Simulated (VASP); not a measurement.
# What goes wrong when the gap of SrB6 is computed with a bad input, part 2 of 2

Some runs for the gap of SrB6 get a fault in the input on purpose. Which of them show, and how? The starting structure is a measured crystal structure from the Crystallography Open Database. Cell and atoms stay as given unless a step says otherwise.

VASP 6.6.1.

Results so far: reference 0.051 eV.

The database entry behind the starting cell differs from later determinations by our own check (about 0.2 % short, old inner coordinate), so it need not match the best structure at ambient conditions.

**5. Bands with a hybrid's name typed into the meta-GGA tag**

Level of this step: the functional as typed; plane waves and PAW (Sr_sv, B) (VASP).

A slip made on purpose: a hybrid's name typed into the meta-GGA tag. Against step 2 the input has METAGGA = HSE06 and no GGA (also changed: NELM).

Contents of INCAR:

```
SYSTEM = SrB6
PREC = Accurate
ENCUT = 370
EDIFF = 1E-06
NELM = 60
ISMEAR = 0
SIGMA = 0.03
LREAL = .FALSE.
ALGO = Normal
NBANDS = 32
LORBIT = 11
LWAVE = .FALSE.
LCHARG = .FALSE.
KPAR = 4
METAGGA = HSE06
```

Contents of POSCAR:

```
SrB6
1.0
    4.1900000000      0.0000000000      0.0000000000
    0.0000000000      4.1900000000      0.0000000000
    0.0000000000      0.0000000000      4.1900000000
Sr B
1 6
Direct
    0.0000000000      0.0000000000      0.0000000000
    0.5000000000      0.7930000000      0.5000000000
    0.5000000000      0.2070000000      0.5000000000
    0.7930000000      0.5000000000      0.5000000000
    0.2070000000      0.5000000000      0.5000000000
    0.5000000000      0.5000000000      0.7930000000
    0.5000000000      0.5000000000      0.2070000000
```

Contents of KPOINTS:

```
Automatic mesh
0
Gamma
6 6 6
0 0 0
```

Contents of KPOINTS_OPT:

```
Line mode
8
Line-mode
Reciprocal
  0.00000000   0.00000000   0.00000000 GAMMA
  0.00000000   0.50000000   0.00000000 X

  0.00000000   0.50000000   0.00000000 X
  0.50000000   0.50000000   0.00000000 M

  0.50000000   0.50000000   0.00000000 M
  0.00000000   0.00000000   0.00000000 GAMMA

  0.00000000   0.00000000   0.00000000 GAMMA
  0.50000000   0.50000000   0.50000000 R

  0.50000000   0.50000000   0.50000000 R
  0.00000000   0.50000000   0.00000000 X

  0.50000000   0.50000000   0.00000000 M
  0.50000000   0.50000000   0.50000000 R
```

The projector-augmented-wave data sets are Sr_sv and B (LDA family, release 64).

Command:

```sh
$ mpirun -np 4 vasp_std
```

Log:

```text
[banner, memory and clock lines left out]
[...]
|                                                                             |
|     EEEEEEE  RRRRRR   RRRRRR   OOOOOOO  RRRRRR      ###     ###     ###     |
|     E        R     R  R     R  O     O  R     R     ###     ###     ###     |
|     E        R     R  R     R  O     O  R     R     ###     ###     ###     |
|     EEEEE    RRRRRR   RRRRRR   O     O  RRRRRR       #       #       #      |
|     E        R   R    R   R    O     O  R   R                               |
|     E        R    R   R    R   O     O  R    R      ###     ###     ###     |
|     EEEEEEE  R     R  R     R  OOOOOOO  R     R     ###     ###     ###     |
|                                                                             |
|     Error: One of the selected functionals does not exist.                  |
|                                                                             |
|       ---->  I REFUSE TO CONTINUE WITH THIS SICK JOB ... BYE!!! <----       |
|                                                                             |

1
1
1
1

[... 1 part as in an earlier step ...]
```

Elapsed: 5.6 s, on 4 MPI ranks of Intel Xeon Platinum 8488C (Sapphire Rapids), shared host.

VASP stopped with this message: “Error: One of the selected functionals does not exist”.

**6. Bands with a k mesh far too coarse and no band path**

A slip made on purpose: a k mesh far too coarse and no band path. Against step 2 the input has a 1×1×1 mesh and no band path (also changed: NELM, NBANDS, NCORE and KPAR).

Changes to INCAR since step 5:

```diff
@@ -9,3 +9,4 @@
 ALGO = Normal
-NBANDS = 32
+GGA = CA
+NBANDS = 21
 LORBIT = 11
@@ -13,3 +14,2 @@
 LCHARG = .FALSE.
-KPAR = 4
-METAGGA = HSE06
+NCORE = 4
```

POSCAR is that of step 5.

Contents of KPOINTS:

```
Automatic mesh
0
Gamma
1 1 1
0 0 0
```

Command:

```sh
$ mpirun -np 4 vasp_std
```

Log:

```text
[banner, memory and clock lines left out]
running    4 mpi-ranks, on    1 nodes
[...]
LDA part: xc-table for (Slater(with rela. corr.)+CA(PZ))
 , standard interpolation
 POSCAR, INCAR and KPOINTS ok, starting setup
[...]
entering main loop
       N       E                     dE             d eps       ncg     rms          rms(c)
DAV:   1     0.675063675868E+02    0.67506E+02   -0.11852E+04    42   0.963E+02
DAV:   2    -0.465968575269E+02   -0.11410E+03   -0.11121E+03    47   0.205E+02
DAV:   3    -0.518404361257E+02   -0.52436E+01   -0.52122E+01    60   0.405E+01
DAV:   4    -0.519558170555E+02   -0.11538E+00   -0.11517E+00    55   0.501E+00
[...]
DAV:  12    -0.455423294630E+02   -0.10419E-04   -0.54573E-05    52   0.391E-02    0.685E-02
DAV:  13    -0.455423119277E+02    0.17535E-04   -0.11252E-04    60   0.469E-02    0.134E-02
DAV:  14    -0.455423117960E+02    0.13167E-06   -0.20987E-06    44   0.970E-03
   1 F= -.45542312E+02 E0= -.45542312E+02  d E =-.265448E-14
```

The job ended after 3.4 s (4 MPI ranks; peak memory 0.37 GiB).

OUTCAR, selected parts (step 6):

```text
  Total        1.8523458      1.8523458      1.8523458     -0.0000000     -0.0000000      0.0000000
  in kB       40.3450804     40.3450804     40.3450804     -0.0000000     -0.0000000      0.0000000
  external PRESSURE =      40.3450804 kB  Pullay stress =       0.0000000 kB

 POSITION                                       TOTAL-FORCE (eV/Angst)
 -----------------------------------------------------------------------------------
      0.00000      0.00000      0.00000         0.000000      0.000000      0.000000
      2.09500      3.32267      2.09500        -0.000000     -6.327281      0.000000
      2.09500      0.86733      2.09500         0.000000      6.327281     -0.000000
      3.32267      2.09500      2.09500        -6.327281      0.000000      0.000000
      0.86733      2.09500      2.09500         6.327281     -0.000000     -0.000000
      2.09500      2.09500      3.32267        -0.000000     -0.000000     -6.327281
      2.09500      2.09500      0.86733         0.000000      0.000000      6.327281
 -----------------------------------------------------------------------------------
    total drift:                               -0.000000      0.000000      0.000000

  FREE ENERGIE OF THE ION-ELECTRON SYSTEM (eV)
  ---------------------------------------------------
  free  energy   TOTEN  =       -45.5423117960 eV

  energy  without entropy=      -45.5423117960  energy(sigma->0) =      -45.54231180

[... 1 part as in an earlier step ...]

[... 2 further parts left out ...]
[key lines of the parts left out:]
E-fermi :   4.3445
```

With a k mesh far too coarse and no band path the gap is 3.109 eV, +3.057 eV from the reference, read on the mesh alone.

**7. The runs compared**

| run | ended | gap (eV) | change (eV) | core minutes |
| --- | --- | --- | --- | --- |
| reference | converged | 0.051 | - | 0.76 |
| a fixed density without a density file | stopped by VASP | - | - | 0.387 |
| no empty bands | converged | - | - | 0.387 |
| a hybrid's name typed into the meta-GGA tag | stopped by VASP | - | - | 0.373 |
| a k mesh far too coarse and no band path | converged | 3.109 | 3.057 | 0.227 |

Core minutes are wall time times ranks of the run shown, on a shared host.

**8. Outcome**

```json
{"reference gap": "0.051 eV", "gap with a k mesh far too coarse and no band path": "3.109 eV", "run with a fixed density without a density file": "stopped by VASP", "run with no empty bands": "converged", "run with a hybrid's name typed into the meta-GGA tag": "stopped by VASP"}
```

VASP stopped by itself in the runs with a fixed density without a density file and a hybrid's name typed into the meta-GGA tag. The run without empty bands converged, and still can't show a gap. Finished, but with signs in the output that stand out against the reference: a k mesh far too coarse and no band path, with the gap changed by +3.06 eV (signs: a stress that differs by up to 8.5 GPa and forces of up to 6.33 eV/Å). Further runs on this material are not shown.

[Lines on the potential files, build, host, timing and source positions are cut from VASP's logs without a mark.]

[Logs are printed without paths, hosts, clocks, repeated set-up lines and the standing remarks that a program may print on its own settings, such as how far it seeks lower states.]

[Hosts, paths, dates, database ids (printed as entryN), source tags and the programs' standing remarks are cut or masked in the printed files.]
